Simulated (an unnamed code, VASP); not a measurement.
# Cross-check of ZrS3 between VASP and the unnamed code, part 2 of 2

Wanted: the spread between two codes on one cell, functional and k mesh. Of the first pair: The structure shown is the start of the unnamed-code relaxation below; VASP solves that cell, so the two are compared at the walk's first step.

VASP 6.6.1 and the unnamed code.

So far: Starting point; the unnamed code: relaxation, PBE with D3(BJ).

## Step 3: VASP: single point, PBE with D3(BJ), start cell, pair 1

Level of this step: PBE with D3(BJ); plane waves and PAW (S, Zr_sv) (VASP).

The same cell, functional, mesh and smearing now go to VASP, with its own data sets.

Lines of VASP's logs that name or quote its potential files are left out.

Contents of INCAR:

```
SYSTEM = ZrS3
PREC = Accurate
ENCUT = 400
EDIFF = 1E-06
NELM = 120
ISMEAR = -1
SIGMA = 0.02
LREAL = .FALSE.
ALGO = Normal
GGA = PE
IVDW = 12
NBANDS = 38
LASPH = .TRUE.
LORBIT = 11
LWAVE = .FALSE.
LCHARG = .FALSE.
ISIF = 2
LDIPOL = .TRUE.
IDIPOL = 3
DIPOL = 0.5 0.5 0.5
LVHAR = .TRUE.
GGA_COMPAT = .FALSE.
EFERMI = MIDGAP
NELMDL = -8
KPAR = 2
```

Contents of POSCAR:

```
ZrS3
1.0
    5.1784840000      0.0000000000      0.0000000000
    0.0000000000      3.6516250000      0.0000000000
    0.0000000000      0.0000000000     39.0000000000
S Zr
6 2
Direct
    0.8742641669      0.7499997946      0.4242049744
    0.4765508593      0.7499997946      0.4242708974
    0.1756125924      0.2499999315      0.4876532821
    0.6756581656      0.7499997946      0.5123467179
    0.3747200918      0.2499999315      0.5757291026
    0.9770067842      0.2499999315      0.5757950256
    0.6757048974      0.2499999315      0.4645020769
    0.1755660537      0.7499997946      0.5354979231
```

Contents of KPOINTS:

```
Automatic mesh
0
Gamma
4 6 1
0 0 0
```

The projector-augmented-wave data sets are S and Zr_sv (PBE family, release 64).

Started as:

```sh
mpirun -np 2 vasp_std
```

Numbers of over 12 decimals in the logs are rounded to 6 here.

The log of the run:

```text
[banner, memory and clock lines left out]
running    2 mpi-ranks, on    1 nodes
 distrk:  each k-point on    1 cores,    2 groups
 distr:  one band on    1 cores,    1 groups

 POSCAR found type information on POSCAR S Zr
 POSCAR found :  2 types and       8 ions
 LDA part: xc-table for (Slater+PW92), standard interpolation
 POSCAR, INCAR and KPOINTS ok, starting setup
 FFT: planning ... GRIDC
 FFT: planning ... GRID_SOFT
 FFT: planning ... GRID
 WAVECAR not read
 entering main loop
       N       E                     dE             d eps       ncg     rms          rms(c)
DAV:   1     0.531356444230E+03    0.53136E+03   -0.20985E+04  1104   0.963E+02
DAV:   2     0.248812087765E+02   -0.50648E+03   -0.49503E+03  1346   0.254E+02
DAV:   3    -0.498738666440E+02   -0.74755E+02   -0.74436E+02  1188   0.983E+01
DAV:   4    -0.551111617099E+02   -0.52373E+01   -0.52227E+01  1536   0.232E+01
DAV:   5    -0.552561011214E+02   -0.14494E+00   -0.14486E+00  1356   0.360E+00
DAV:   6    -0.552595289606E+02   -0.34278E-02   -0.34274E-02  1394   0.633E-01
DAV:   7    -0.552596239142E+02   -0.94954E-04   -0.94947E-04  1440   0.980E-02
DAV:   8    -0.552596283084E+02   -0.43942E-05   -0.43938E-05  1450   0.197E-02    0.274E+01
DAV:   9    -0.517388423337E+02    0.35208E+01   -0.11637E+01  1074   0.142E+01    0.137E+01
DAV:  10    -0.516127103917E+02    0.12613E+00   -0.17853E+00  1396   0.538E+00    0.479E+00
DAV:  11    -0.516222579355E+02   -0.95475E-02   -0.19270E-01  1122   0.206E+00    0.130E+00
DAV:  12    -0.516174589697E+02    0.47990E-02   -0.20750E-02  1410   0.645E-01    0.838E-01
DAV:  13    -0.516159411876E+02    0.15178E-02   -0.63341E-03  1228   0.367E-01    0.205E-01
DAV:  14    -0.516157664396E+02    0.17475E-03   -0.65426E-04  1168   0.115E-01    0.546E-02
[...]
DAV:  20    -0.516162878877E+02   -0.38904E-04   -0.29403E-06  1008   0.501E-03    0.570E-03
DAV:  21    -0.516163390058E+02   -0.51118E-04   -0.14677E-06   828   0.374E-03    0.212E-03
DAV:  22    -0.516163753239E+02   -0.36318E-04   -0.75149E-07   812   0.220E-03    0.169E-03
DAV:  23    -0.516164004181E+02   -0.25094E-04   -0.17705E-07   712   0.121E-03    0.797E-04
DAV:  24    -0.516164135789E+02   -0.13161E-04   -0.62370E-07   792   0.146E-03    0.800E-04
DAV:  25    -0.516164192537E+02   -0.56748E-05   -0.86324E-08   712   0.734E-04    0.264E-04
DAV:  26    -0.516164240579E+02   -0.48042E-05   -0.10331E-07   698   0.637E-04    0.416E-04
DAV:  27    -0.516164248744E+02   -0.81647E-06   -0.10888E-08   600   0.303E-04
   1 F= -.53934386E+02 E0= -.53934386E+02  d E =-.200020E-13
```

Parts of OUTCAR (step 3):

```text
ion  position               nearest neighbor table
   1  0.874  0.750  0.424-   2 2.06   7 2.62   7 2.62
   2  0.477  0.750  0.424-   1 2.06   7 2.62   7 2.62
   3  0.176  0.250  0.488-   8 2.61   8 2.61   7 2.74   7 2.74
   4  0.676  0.750  0.512-   7 2.61   7 2.61   8 2.74   8 2.74
   5  0.375  0.250  0.576-   6 2.06   8 2.62   8 2.62
   6  0.977  0.250  0.576-   5 2.06   8 2.62   8 2.62
   7  0.676  0.250  0.465-   4 2.61   4 2.61   2 2.62   2 2.62   1 2.62   1 2.62   3 2.74   3 2.74

  LATTYP: Found a simple orthorhombic cell.
 ALAT       =     3.6516250000
 B/A-ratio  =     1.4181313799
 C/A-ratio  =    10.6801766337

 Subroutine GETGRP returns: Found  4 space group operations
 (whereof  1 operations were pure point group operations)

The static configuration has the point symmetry C_1 .
 The point group associated with its full space group is C_2h.

 Found     12 irreducible k-points:

   k-points           NKPTS =     12   k-points in BZ     NKDIM =     12   number of bands    NBANDS=     38

   dimension x,y,z NGX =    36 NGY =   24 NGZ =  256
   dimension x,y,z NGXF=    72 NGYF=   48 NGZF=  512

   ENCUT  =  400.0 eV  29.40 Ry    5.42 a.u.   8.44  5.95 63.60*2*pi/ulx,y,z

   NELECT =      60.0000    total number of electrons

 k-points in reciprocal lattice and weights: Automatic mesh
   0.00000000  0.00000000  0.00000000       0.042
   0.25000000  0.00000000  0.00000000       0.083
   0.50000000  0.00000000  0.00000000       0.042
   0.00000000  0.16666667  0.00000000       0.083
   0.25000000  0.16666667  0.00000000       0.167
   0.50000000  0.16666667  0.00000000       0.083
   0.00000000  0.33333333  0.00000000       0.083
   0.25000000  0.33333333  0.00000000       0.167
   0.50000000  0.33333333  0.00000000       0.083
   0.00000000  0.50000000  0.00000000       0.042
   0.25000000  0.50000000  0.00000000       0.083
   0.50000000  0.50000000  0.00000000       0.042

 dipolmoment           0.000000      0.000000      0.000000 electrons x Angstroem

 average (electrostatic) potential at core
       1 -94.7772       2 -94.7778       3 -93.8559       4 -93.8559       5 -94.7778
       6 -94.7772       7 -87.0597       8 -87.0597

 E-fermi :  -2.8886

 k-point     1 :       0.0000    0.0000    0.0000
  band No.  band energies     occupation
    ...
     26      -3.8957      2.00000
     27      -3.7802      2.00000
     28      -3.7749      2.00000
     29      -3.6053      2.00000
     30      -3.4898      2.00000
     31      -2.2899      0.00000
     32      -1.8124      0.00000
     33      -0.0910      0.00000
     34       0.0155      0.00000
     35       0.2375      0.00000
    ...

 k-point     2 :       0.2500    0.0000    0.0000
  band No.  band energies     occupation
    ...
     26      -4.4479      2.00000
     27      -3.8691      2.00000
     28      -3.8496      2.00000
     29      -3.7606      2.00000
     30      -3.4874      2.00000
     31      -2.0626      0.00000
     32      -1.8133      0.00000
     33      -0.8455      0.00000
     34      -0.4358      0.00000
     35      -0.1028      0.00000
    ...

 k-point     3 :       0.5000    0.0000    0.0000
  band No.  band energies     occupation
    ...
     26      -5.0124      2.00000
     27      -4.0030      2.00000
     28      -4.0026      2.00000
     29      -3.6577      2.00000
     30      -3.6557      2.00000
     31      -1.9015      0.00000
     32      -1.9008      0.00000
     33      -1.5983      0.00000
     34      -1.5977      0.00000
     35      -0.4648      0.00000
    ...

 Edisp (eV)   -2.31796

  Total      -1.14330    -2.24325    -1.18394     0.00000     0.00000    -0.00602
  in kB      -2.48380    -4.87342    -2.57209     0.00000     0.00000    -0.01309
  external pressure =       -3.31 kB  Pullay stress =        0.00 kB

  energy-cutoff  :      400.00
  volume of cell :      737.49
      direct lattice vectors                 reciprocal lattice vectors
     5.178484000  0.000000000  0.000000000     0.193106708  0.000000000  0.000000000
     0.000000000  3.651625000  0.000000000     0.000000000  0.273850683  0.000000000
     0.000000000  0.000000000 39.000000000     0.000000000  0.000000000  0.025641026

 POSITION                                       TOTAL-FORCE (eV/Angst)
 -----------------------------------------------------------------------------------
      4.52736      2.73872     16.54399         0.269796      0.000000      0.067157
      2.46781      2.73872     16.54656        -0.267294     -0.000000      0.066573
      0.90941      0.91291     19.01848         0.000860      0.000000     -0.046817
      3.49889      2.73872     19.98152        -0.000860     -0.000000      0.046817
      1.94048      0.91291     22.45344         0.267294      0.000000     -0.066573
      5.05941      0.91291     22.45601        -0.269796      0.000000     -0.067157
      3.49913      0.91291     18.11558        -0.003962      0.000000      0.123461
      0.90917      2.73872     20.88442         0.003962     -0.000000     -0.123461
 -----------------------------------------------------------------------------------
    total drift:                                0.000471     -0.001624      0.001098

  FREE ENERGIE OF THE ION-ELECTRON SYSTEM (eV)
  ---------------------------------------------------
  free  energy   TOTEN  =       -53.9343863797 eV

  energy  without entropy=      -53.9343863797  energy(sigma->0) =      -53.93438638

 vacuum level on the upper side and lower side of the slab         2.514         2.514

 total charge
# of ion       s       p       d       tot
------------------------------------------
    1        1.366   2.327   0.000   3.693
    2        1.366   2.327   0.000   3.693
    3        1.326   2.438   0.000   3.764
    4        1.326   2.438   0.000   3.764
    5        1.366   2.327   0.000   3.693
    6        1.366   2.327   0.000   3.693
    7        2.150   6.003   1.507   9.661
    8        2.150   6.003   1.507   9.661
--------------------------------------------------
tot         12.417  26.190   3.014  41.622

[... 3 further parts left out ...]
```

## Step 4: Differences

Known differences besides the potentials themselves: the unnamed code cuts the interaction across the vacuum, VASP repeats the sheet with a dipole correction (LDIPOL); the cutoff is 420 eV in the unnamed code and 400 eV in VASP. Total energies have different zeros and are not compared.

Forces (eV/Å; atoms numbered as in POSCAR):

| atom | unnamed code x, y, z | VASP x, y, z |
| --- | --- | --- |
| S1 | 0.411, 0.000, 0.068 | 0.270, 0.000, 0.067 |
| S2 | -0.409, 0.000, 0.068 | -0.267, 0.000, 0.067 |
| S3 | 0.001, 0.000, -0.047 | 0.001, 0.000, -0.047 |
| S4 | -0.001, 0.000, 0.047 | -0.001, 0.000, 0.047 |
| S5 | 0.409, 0.000, -0.068 | 0.267, 0.000, -0.067 |
| S6 | -0.411, 0.000, -0.068 | -0.270, 0.000, -0.067 |
| Zr7 | -0.004, 0.000, 0.125 | -0.004, 0.000, 0.123 |
| Zr8 | 0.004, 0.000, -0.125 | 0.004, 0.000, -0.123 |

The forces differ by 58 meV/Å r.m.s., which is 48.4 % of the r.m.s. force of 0.119 eV/Å (both taken over all components). Where the cell holds vacuum, a pressure given here is an average over it and none of the material.

## Step 5: unnamed code: relaxation, PBE with D3(BJ)

This run makes the geometry at which the two programs are then compared.

The structure compared here is the end of the unnamed-code relaxation.

This is the run of step 2 again, met here at its other cell.

## Step 6: VASP: single point, PBE with D3(BJ), relaxed cell, pair 2

The same cell, functional, mesh and smearing now go to VASP, with its own data sets.

INCAR is that of step 3.

Contents of POSCAR:

```
ZrS3
1.0
    5.1089150974      0.0000000000      0.0000000000
    0.0000000000      3.6117255699      0.0000000000
    0.0000000000      0.0000000000     39.0000000000
S Zr
6 2
Direct
    0.8797050405      0.7500000000      0.4244244565
    0.4714491674      0.7500000000      0.4244416623
    0.1756295670      0.2500000000      0.4873909455
    0.6756412430      0.7500000000      0.5126090545
    0.3798216426      0.2500000000      0.5755583377
    0.9715657695      0.2500000000      0.5755755435
    0.6756376397      0.2500000000      0.4646395617
    0.1756331703      0.7500000000      0.5353604383
```

KPOINTS is that of step 3.

Started as:

```sh
mpirun -np 2 vasp_std
```

The log of the run:

```text
[... set-up lines as in an earlier step ...]
 entering main loop
       N       E                     dE             d eps       ncg     rms          rms(c)
DAV:   1     0.542484341069E+03    0.54248E+03   -0.21149E+04  1088   0.968E+02
DAV:   2     0.264096211556E+02   -0.51607E+03   -0.50672E+03  1324   0.255E+02
DAV:   3    -0.499322919914E+02   -0.76342E+02   -0.76000E+02  1192   0.999E+01
DAV:   4    -0.549152783473E+02   -0.49830E+01   -0.49688E+01  1514   0.227E+01
[...]
DAV:  25    -0.515803630049E+02   -0.38042E-05   -0.47947E-08   680   0.699E-04    0.363E-04
DAV:  26    -0.515803686412E+02   -0.56363E-05   -0.14978E-07   712   0.772E-04    0.346E-04
DAV:  27    -0.515803695608E+02   -0.91958E-06   -0.14814E-08   600   0.328E-04
   1 F= -.53966246E+02 E0= -.53966246E+02  d E =-.159692E-12
```

Hardware: 2 MPI ranks of Intel Xeon at 2.80GHz (Skylake/Cascade Lake), shared host.

From OUTCAR (step 6):

```text
 Edisp (eV)   -2.38588

  Total      -0.57041    -0.07634    -0.04506     0.00000     0.00000    -0.00026
  in kB      -1.26996    -0.16997    -0.10032     0.00000     0.00000    -0.00057
  external pressure =       -0.51 kB  Pullay stress =        0.00 kB

 POSITION                                       TOTAL-FORCE (eV/Angst)
 -----------------------------------------------------------------------------------
      4.49434      2.70879     16.55255        -0.129150     -0.000000     -0.002880
      2.40859      2.70879     16.55322         0.129281     -0.000000     -0.003647
      0.89728      0.90293     19.00825         0.000053     -0.000000     -0.006003
      3.45179      2.70879     19.99175        -0.000053     -0.000000      0.006003
      1.94048      0.90293     22.44678        -0.129281     -0.000000      0.003647
      4.96365      0.90293     22.44745         0.129150     -0.000000      0.002880
      3.45178      0.90293     18.12094        -0.000150      0.000000     -0.003502
      0.89729      2.70879     20.87906         0.000150     -0.000000      0.003502
 -----------------------------------------------------------------------------------
    total drift:                                0.000007     -0.000000      0.000003

  FREE ENERGIE OF THE ION-ELECTRON SYSTEM (eV)
  ---------------------------------------------------
  free  energy   TOTEN  =       -53.9662463193 eV

  energy  without entropy=      -53.9662463193  energy(sigma->0) =      -53.96624632

[... 1 part as in an earlier step ...]

[... 2 further parts left out ...]
[key lines of the parts left out:]
E-fermi :  -2.8319
```

## Step 7: Differences

The two programs side by side:

| quantity | unnamed code | VASP | difference |
| --- | --- | --- | --- |
| gap on the k mesh (eV) | 1.098 | 1.101 | -0.003 |

Forces (eV/Å; atoms numbered as in POSCAR):

| atom | unnamed code x, y, z | VASP x, y, z |
| --- | --- | --- |
| S1 | -0.001, 0.000, -0.001 | -0.129, 0.000, -0.003 |
| S2 | 0.001, 0.000, -0.002 | 0.129, 0.000, -0.004 |
| S3 | 0.000, 0.000, -0.007 | 0.000, 0.000, -0.006 |
| S4 | 0.000, 0.000, 0.007 | 0.000, 0.000, 0.006 |
| S5 | -0.001, 0.000, 0.002 | -0.129, 0.000, 0.004 |
| S6 | 0.001, 0.000, 0.001 | 0.129, 0.000, 0.003 |
| Zr7 | 0.000, 0.000, -0.003 | 0.000, 0.000, -0.004 |
| Zr8 | 0.000, 0.000, 0.003 | 0.000, 0.000, 0.004 |

The forces differ by 52 meV/Å r.m.s., where the r.m.s. force is 0.002 eV/Å in the unnamed code and 0.053 eV/Å in VASP: the atoms lie near their places of rest in the unnamed code, so a percentage would say little (all taken over all components). A gap on the mesh is an upper bound, since the band edges may lie between its points. Where the cell holds vacuum, a pressure given here is an average over it and none of the material.

## Step 8: Outcome

| Quantity | Value |
| --- | --- |
| r.m.s. force difference (single point, PBE with D3(BJ), start cell, pair 1) | 58 meV/Å |
| r.m.s. force difference (single point, PBE with D3(BJ), relaxed cell, pair 2) | 52 meV/Å |

**Reading.** The r.m.s. force difference is 58 meV/Å (single point, PBE with D3(BJ), start cell, pair 1), beyond the 12 meV/Å picked in this series as the mark of a large difference. What causes the difference of the single point, PBE with D3(BJ), start cell, pair 1 pair stays open here. What causes the difference of the single point, PBE with D3(BJ), relaxed cell, pair 2 pair stays open here. How closely two codes agree says nothing of how well the functional describes the real material.

[Lines on the potential files, build, host, timing and source positions are cut from VASP's logs without a mark.]

[Logs are printed without paths, hosts, clocks, repeated set-up lines and the standing remarks that a program may print on its own settings, such as how far it seeks lower states.]

[Hosts, paths, dates, database ids (printed as entryN), source tags and the programs' standing remarks are cut or masked in the printed files.]

[VASP runs that did not converge can be left out without a line of their own.]
